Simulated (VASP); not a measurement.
# Na3Ca (Fm-3m) in VASP: a series of runs

Runs on Na3Ca. Level: r2SCAN. Tasks: single point.

Program: VASP 6.6.1. These are calculated values, not measurements. Logs are shortened: lines on timing, memory, paths and dates and some standing lists are left out, and cuts for length are marked.

### Step 1. The cell of the first run

The structure is cubic, space group Fm-3m (No. 225). Conventional cell: a = 8.582 Å, b = 8.582 Å, c = 8.582 Å, α = 90.00°, β = 90.00°, γ = 90.00°. Within 4.9 Å of Na (site symmetry -43m) lie 10 Na at 3.72 to 4.29 Å and 4 Ca at 3.72 Å. Na (site symmetry m-3m) has 8 Na at 3.72 Å and 6 Ca at 4.29 Å within 4.9 Å. Within 4.9 Å of Ca (site symmetry m-3m) lie 14 Na at 3.72 to 4.29 Å.

### Step 2. Single point, r2SCAN

Contents of POSCAR:

```
Na3Ca
1.0
    0.0000000000      4.2908516543      4.2908516543
    4.2908516543      0.0000000000      4.2908516543
    4.2908516543      4.2908516543      0.0000000000
Na Ca
3 1
Direct
    0.2500000000      0.2500000000      0.2500000000
    0.7500000000      0.7500000000      0.7500000000
    0.5000000000      0.5000000000      0.5000000000
    0.0000000000      0.0000000000      0.0000000000
```

Contents of INCAR.step1:

```
PREC = Accurate ; ENCUT = 520
ISMEAR = 1 ; SIGMA = 0.1
LREAL = F ; LASPH = T
NELM = 100 ; NBANDS = 24
GGA = PE ; ALGO = Normal
EDIFF = 1E-4 ; LWAVE = T
LCHARG = F
```

Contents of INCAR.step2:

```
PREC = Accurate ; ENCUT = 520
EDIFF = 1E-7 ; ISMEAR = 1
SIGMA = 0.1 ; LREAL = F
LASPH = T ; NELM = 100
ALGO = Normal ; ISIF = 2
LWAVE = F ; LCHARG = F
METAGGA = R2SCAN ; LMIXTAU = T
NBANDS = 24 ; ISTART = 1
```

Contents of KPOINTS:

```
regular mesh
0
Gamma
  5 5 5
```

Potentials or basis: VASP PAW PBE potentials, release 64 (Na_pv, Ca_sv).

Started as:

```sh
$ cat potpaw_PBE.64/Na_pv/POTCAR potpaw_PBE.64/Ca_sv/POTCAR > POTCAR
$ cp INCAR.step1 INCAR
$ mpirun -np 1 vasp_std > vasp.out
$ cp INCAR.step2 INCAR
$ mpirun -np 1 vasp_std > vasp.out
```

OUTCAR:

```text
PREC = Accurate
   ENCUT = 520
   EDIFF = 1E-7
   ISMEAR = 1
   LREAL = F
   LASPH = T
   NELM = 100
   ISIF = 2
   METAGGA = R2SCAN
   ISTART = 1

 ion  position               nearest neighbor table
   1  0.250  0.250  0.250-
   2  0.750  0.750  0.750-
   3  0.500  0.500  0.500-
   4  0.000  0.000  0.000-

  LATTYP: Found a face centered cubic cell.
 ALAT       =     8.5817033086

  Lattice vectors:

 A1 = (   0.0000000000,   4.2908516543,   4.2908516543)
 A2 = (   4.2908516543,   0.0000000000,   4.2908516543)
 A3 = (   4.2908516543,   4.2908516543,   0.0000000000)

Analysis of symmetry for initial positions (statically):
=====================================================================
 Subroutine PRICEL returns:
 Original cell was already a primitive cell.

 Routine SETGRP: Setting up the symmetry group for a
 face centered cubic supercell.

 Subroutine GETGRP returns: Found 48 space group operations
 (whereof 48 operations were pure point group operations)
 out of a pool of 48 trial point group operations.

The static configuration has the point symmetry O_h .

Analysis of symmetry for dynamics (positions and initial velocities):
=====================================================================
 Subroutine PRICEL returns:
 Original cell was already a primitive cell.

 Routine SETGRP: Setting up the symmetry group for a
 face centered cubic supercell.

 Subroutine GETGRP returns: Found 48 space group operations
 (whereof 48 operations were pure point group operations)
 out of a pool of 48 trial point group operations.

The dynamic configuration has the point symmetry O_h .

 Subroutine INISYM returns: Found 48 space group operations
 (whereof 48 operations are pure point group operations),
 and found     1 'primitive' translations

----------------------------------------------------------------------------------------

                                     Primitive cell

  volume of cell :     158.0012

  direct lattice vectors                    reciprocal lattice vectors
     0.000000000  4.290851654  4.290851654    -0.116526984  0.116526984  0.116526984
     4.290851654  0.000000000  4.290851654     0.116526984 -0.116526984  0.116526984
     4.290851654  4.290851654  0.000000000     0.116526984  0.116526984 -0.116526984

  length of vectors
     6.068180604  6.068180604  6.068180604     0.201830656  0.201830656  0.201830656

  position of ions in fractional coordinates (direct lattice)
     0.250000000  0.250000000  0.250000000
     0.750000000  0.750000000  0.750000000
     0.500000000  0.500000000  0.500000000
     0.000000000  0.000000000  0.000000000

  ion indices of the primitive-cell ions
   primitive index   ion index
                 1           1
                 2           2
                 3           3
                 4           4

----------------------------------------------------------------------------------------

 KPOINTS: regular mesh

Automatic generation of k-mesh.
 Grid dimensions read from file:
 generate k-points for:    5    5    5

 Generating k-lattice:

  Cartesian coordinates                     Fractional coordinates (reciprocal lattice)
    -0.023305397  0.023305397  0.023305397     0.200000000  0.000000000  0.000000000
     0.023305397 -0.023305397  0.023305397     0.000000000  0.200000000  0.000000000
     0.023305397  0.023305397 -0.023305397     0.000000000  0.000000000  0.200000000

  Length of vectors
     0.040366131  0.040366131  0.040366131

  Shift w.r.t. Gamma in fractional coordinates (k-lattice)
     0.000000000  0.000000000  0.000000000

 Subroutine IBZKPT returns following result:
 ===========================================

 Found     10 irreducible k-points:

 Following reciprocal coordinates:
            Coordinates               Weight
  0.000000  0.000000  0.000000      1.000000
  0.200000  0.000000  0.000000      8.000000
  0.400000  0.000000  0.000000      8.000000
  0.200000  0.200000  0.000000      6.000000
  0.400000  0.200000  0.000000     24.000000
 -0.400000  0.200000  0.000000     24.000000
 -0.200000  0.200000  0.000000     12.000000
  0.400000  0.400000  0.000000      6.000000
 -0.400000  0.400000  0.000000     12.000000
 -0.400000  0.400000  0.200000     24.000000
   k-points           NKPTS =     10   k-points in BZ     NKDIM =     10   number of bands    NBANDS=     24
   number of dos      NEDOS =    301   number of ions     NIONS =      4
   total plane-waves  NPLWV = 110592
   dimension x,y,z NGX =    48 NGY =   48 NGZ =   48
   dimension x,y,z NGXF=    96 NGYF=   96 NGZF=   96
   ions per type =               3   1
   NGX,Y,Z   is equivalent  to a cutoff of  13.15, 13.15, 13.15 a.u.
   NGXF,Y,Z  is equivalent  to a cutoff of  26.30, 26.30, 26.30 a.u.
 SYSTEM =  unknown system
   PREC   = accura    normal or accurate (medium, high low for compatibility)
   ISTART =      1    job   : 0-new  1-cont  2-samecut
   ICHARG =      0    charge: 1-file 2-atom 10-const
   ISPIN  =      1    spin polarized calculation?
   LNONCOLLINEAR =      F non collinear calculations
   LSORBIT =      F    spin-orbit coupling
   LASPH  =      T    aspherical Exc in radial PAW
   ENCUT  =  520.0 eV  38.22 Ry    6.18 a.u.  11.28 11.28 11.28*2*pi/ulx,y,z
   NELM   =    100;   NELMIN=  2; NELMDL=  0     # of ELM steps
   EDIFF  = 0.1E-06   stopping-criterion for ELM
   LREAL  =      F    real-space projection
   EDIFFG = 0.1E-05   stopping-criterion for IOM
   NSW    =      0    number of steps for IOM
   IBRION =     -1    ionic relax: 0-MD 1-quasi-New 2-CG
   NFREE  =      0    steps in history (QN), initial steepest desc. (CG)
   ISIF   =      2    stress and relaxation
   ISYM   =      2    0-nonsym 1-usesym 2-fastsym
   POTIM  = 0.5000    time-step for ionic-motion
   TEBEG  =    0.0;   TEEND  =   0.0 temperature during run
   PSTRESS=    0.0 pullay stress
   NELECT =      31.0000    total number of electrons
   NUPDOWN=      -1.0000    fix difference up-down
   EMIN   =  10.00;   EMAX   =-10.00  energy-range for DOS
   EFERMI =   0.00;   METHOD = LEGACY
   ISMEAR =     1;   SIGMA  =   0.10  broadening in eV -4-tet -1-fermi 0-gaus
   EFERMI_NEDOS =   21; number of points for ismear=-14 and -15
   IALGO  =     38    algorithm
   IMIX   =      4    mixing-type and parameters
     AMIX     =   0.40;   BMIX     =  1.00
     AMIX_MAG =   1.60;   BMIX_MAG =  1.00
  volume/ion in A,a.u.               =      39.50       266.56
  Fermi-wavevector in a.u.,A,eV,Ry     =   0.951280  1.797659 12.312381  0.904934
  Thomas-Fermi vector in A             =   2.079736
   LORBIT       =      0    0 simple, 1 ext, 2 COOP (PROOUT), +10 PAW based schemes
   METAGGA = R2SCAN    functional components
   LHFCALC =     F    Hartree Fock is set to
   AEXX    =    0.0000 exact exchange contribution
   IVDW    =     0    specifies the selected vdW correction
   LEPSILON=     F    determine dielectric tensor
   LRPA    =     F    only Hartree local field effects (RPA)
 non-spin polarized calculation
 Methfessel and Paxton  Order N= 1 SIGMA  =   0.10
  energy-cutoff  :      520.00
  volume of cell :      158.00
 maximum number of plane-waves:      4279
 NGX is ok and might be reduce to    48
   NGX = 23   NGY = 23   NGZ = 23

 number of electron      30.9999987 magnetization

 Free energy of the ion-electron system (eV)
  ---------------------------------------------------
  ext. energy  EPLUGINS =         0.00000000
  ---------------------------------------------------
  free energy    TOTEN  =       -17.38750646 eV

  energy without entropy =      -17.38076448  energy(sigma->0) =      -17.38525913

 E-fermi :   0.6827     XC(G=0):  -7.2298

 val. band max:        0.6757502767   @ k =  -0.2000   0.2000   0.0000
 cond. band min:       0.6905099300   @ k =  -0.4000   0.2000   0.0000
 fundamental gap:      0.0147596534
 Fermi energy:         0.6826504072

 k-point     1 :       0.0000    0.0000    0.0000
  band No.  band energies     occupation
      1     -44.0968      2.00000
      2     -25.0141      2.00000
      3     -25.0138      2.00000
      4     -25.0138      2.00000
      5     -24.9967      2.00000
      6     -24.9963      2.00000
[... 16 lines left out ...]
     23       5.3174      0.00000
     24       5.5868      0.00000

 k-point     2 :       0.2000    0.0000    0.0000
  band No.  band energies     occupation
      1     -44.0968      2.00000
      2     -25.0146      2.00000
      3     -25.0143      2.00000
      4     -25.0140      2.00000
      5     -24.9962      2.00000
      6     -24.9958      2.00000
[... 16 lines left out ...]
     23       4.7976      0.00000
     24       5.2273      0.00000

 k-point     3 :       0.4000    0.0000    0.0000
  band No.  band energies     occupation
      1     -44.0968      2.00000
      2     -25.0153      2.00000
      3     -25.0150      2.00000
      4     -25.0138      2.00000
      5     -24.9955      2.00000
      6     -24.9951      2.00000
[... 16 lines left out ...]
     23       4.2070      0.00000
     24       5.1840      0.00000

 k-point     4 :       0.2000    0.2000    0.0000
  band No.  band energies     occupation
      1     -44.0968      2.00000
      2     -25.0151      2.00000
      3     -25.0149      2.00000
      4     -25.0132      2.00000
      5     -24.9959      2.00000
      6     -24.9956      2.00000
[... 16 lines left out ...]
     23       4.5065      0.00000
     24       5.1080      0.00000

 k-point     5 :       0.4000    0.2000    0.0000
  band No.  band energies     occupation
      1     -44.0968      2.00000
      2     -25.0159      2.00000
      3     -25.0154      2.00000
      4     -25.0132      2.00000
      5     -24.9950      2.00000
      6     -24.9948      2.00000
[... 73 lines left out ...]
 k-point     8 :       0.4000    0.4000    0.0000
  band No.  band energies     occupation
      1     -44.0968      2.00000
      2     -25.0169      2.00000
      3     -25.0167      2.00000
      4     -25.0117      2.00000
      5     -24.9966      2.00000
      6     -24.9935      2.00000
[... 16 lines left out ...]
     23       4.3471      0.00000
     24       5.0733      0.00000

 k-point     9 :      -0.4000    0.4000    0.0000
  band No.  band energies     occupation
      1     -44.0968      2.00000
      2     -25.0169      2.00000
      3     -25.0162      2.00000
      4     -25.0124      2.00000
      5     -24.9975      2.00000
      6     -24.9928      2.00000
[... 16 lines left out ...]
     23       4.4704      0.00000
     24       5.2046      0.00000

 k-point    10 :      -0.4000    0.4000    0.2000
  band No.  band energies     occupation
      1     -44.0968      2.00000
      2     -25.0166      2.00000
      3     -25.0151      2.00000
      4     -25.0136      2.00000
      5     -24.9972      2.00000
      6     -24.9931      2.00000
[... 16 lines left out ...]
     23       4.6857      0.00000
     24       5.3481      0.00000

------------------------ aborting loop because EDIFF is reached ----------------------------------------

  FORCE on cell =-STRESS in cart. coord.  units (eV):
  Direction    XX          YY          ZZ          XY          YZ          ZX
  --------------------------------------------------------------------------------------
  -------------------------------------------------------------------------------------
  Total       -0.1417872     -0.1417872     -0.1417872      0.0000000      0.0000000     -0.0000000
  in kB       -1.4377628     -1.4377628     -1.4377628      0.0000000      0.0000000     -0.0000000
  external PRESSURE =      -1.4377628 kB  Pullay stress =       0.0000000 kB

 VOLUME and BASIS-vectors are now :
 -----------------------------------------------------------------------------
  energy-cutoff  :      520.00
  volume of cell :      158.00
      direct lattice vectors                 reciprocal lattice vectors
     0.000000000  4.290851654  4.290851654    -0.116526984  0.116526984  0.116526984
     4.290851654  0.000000000  4.290851654     0.116526984 -0.116526984  0.116526984
     4.290851654  4.290851654  0.000000000     0.116526984  0.116526984 -0.116526984

 POSITION                                       TOTAL-FORCE (eV/Angst)
 -----------------------------------------------------------------------------------
      2.14543      2.14543      2.14543         0.000000      0.000000      0.000000
      6.43628      6.43628      6.43628        -0.000000     -0.000000     -0.000000
      4.29085      4.29085      4.29085         0.000000     -0.000000      0.000000
      0.00000      0.00000      0.00000         0.000000     -0.000000      0.000000
 -----------------------------------------------------------------------------------
    total drift:                               -0.000000     -0.000000      0.000000

  FREE ENERGIE OF THE ION-ELECTRON SYSTEM (eV)
  ---------------------------------------------------
  free  energy   TOTEN  =       -17.3875064569 eV

  energy  without entropy=      -17.3807644783  energy(sigma->0) =      -17.38525913
```

Wall time 2.7 min (1 thread of AMD EPYC 9R45 (Zen 5), shared host); peak memory 0.34 GiB.

What came out:

| Item | Value |
| --- | --- |
| Free energy | -17.3875 eV |
| Pressure | -0.1 GPa |
| Band gap on the k mesh | zero (an odd number of electrons rules out a gap without spin polarisation) |

Caveat: the PAW data sets were made with another functional, which shifts forces and pressure a little.

### Step 3. Single point, r2SCAN

This run uses another cell than the first one, of 41.02 Å³/atom.

Contents of POSCAR:

```
Na3Ca
1.0
    0.0000000000      4.3451719988      4.3451719988
    4.3451719988      0.0000000000      4.3451719988
    4.3451719988      4.3451719988      0.0000000000
Na Ca
3 1
Direct
    0.2500000000      0.2500000000      0.2500000000
    0.7500000000      0.7500000000      0.7500000000
    0.5000000000      0.5000000000      0.5000000000
    0.0000000000      0.0000000000      0.0000000000
```

Contents of INCAR.step1:

```
ALGO = Normal
EDIFF = 1E-4
ENCUT = 520
GGA = PE
ISMEAR = 1
LASPH = True
LCHARG = False
LREAL = False
LWAVE = True
NBANDS = 24
NELM = 80
PREC = Accurate
SIGMA = 0.1
```

Contents of INCAR.step2:

```
ALGO = Normal
EDIFF = 1E-6
ENCUT = 520
ISIF = 2
ISMEAR = 1
ISTART = 1
LASPH = True
LCHARG = False
LMIXTAU = True
LREAL = False
LWAVE = False
METAGGA = R2SCAN
NBANDS = 24
NELM = 80
PREC = Accurate
SIGMA = 0.1
```

Contents of KPOINTS:

```
k-points
0
Gamma
  5 5 5
```

Potentials or basis: VASP PAW PBE potentials, release 64 (Na_pv, Ca_sv).

Started as:

```sh
$ cat potpaw_PBE.64/Na_pv/POTCAR potpaw_PBE.64/Ca_sv/POTCAR > POTCAR
$ cp INCAR.step1 INCAR
$ mpirun -np 1 vasp_std > vasp.out
$ cp INCAR.step2 INCAR
$ mpirun -np 1 vasp_std > vasp.out
```

Run time: 2.2 min. Hardware: 1 thread of AMD EPYC 9R45 (Zen 5), shared host; peak memory 0.34 GiB.

It converged, with:

* Free energy: -17.3762 eV
* Pressure: -0.4 GPa
* Band gap on the k mesh: zero (an odd number of electrons rules out a gap without spin polarisation)

Levels at points of the mesh, in eV from the Fermi level:
| k point | band 11 | band 12 | band 13 | band 14 | band 15 | band 16 | band 17 | band 18 | band 19 | band 20 |
| --- | --- | --- | --- | --- | --- | --- | --- | --- | --- | --- |
| (0.00, 0.00, 0.00) | -24.91 | -24.91 | -24.91 | -3.59 | 1.05 | 1.05 | 1.05 | 1.72 | 1.72 | 2.45 |

Caveat: the PAW data sets were made with another functional, which shifts forces and pressure a little.

(Continued in part 2 of 2.)
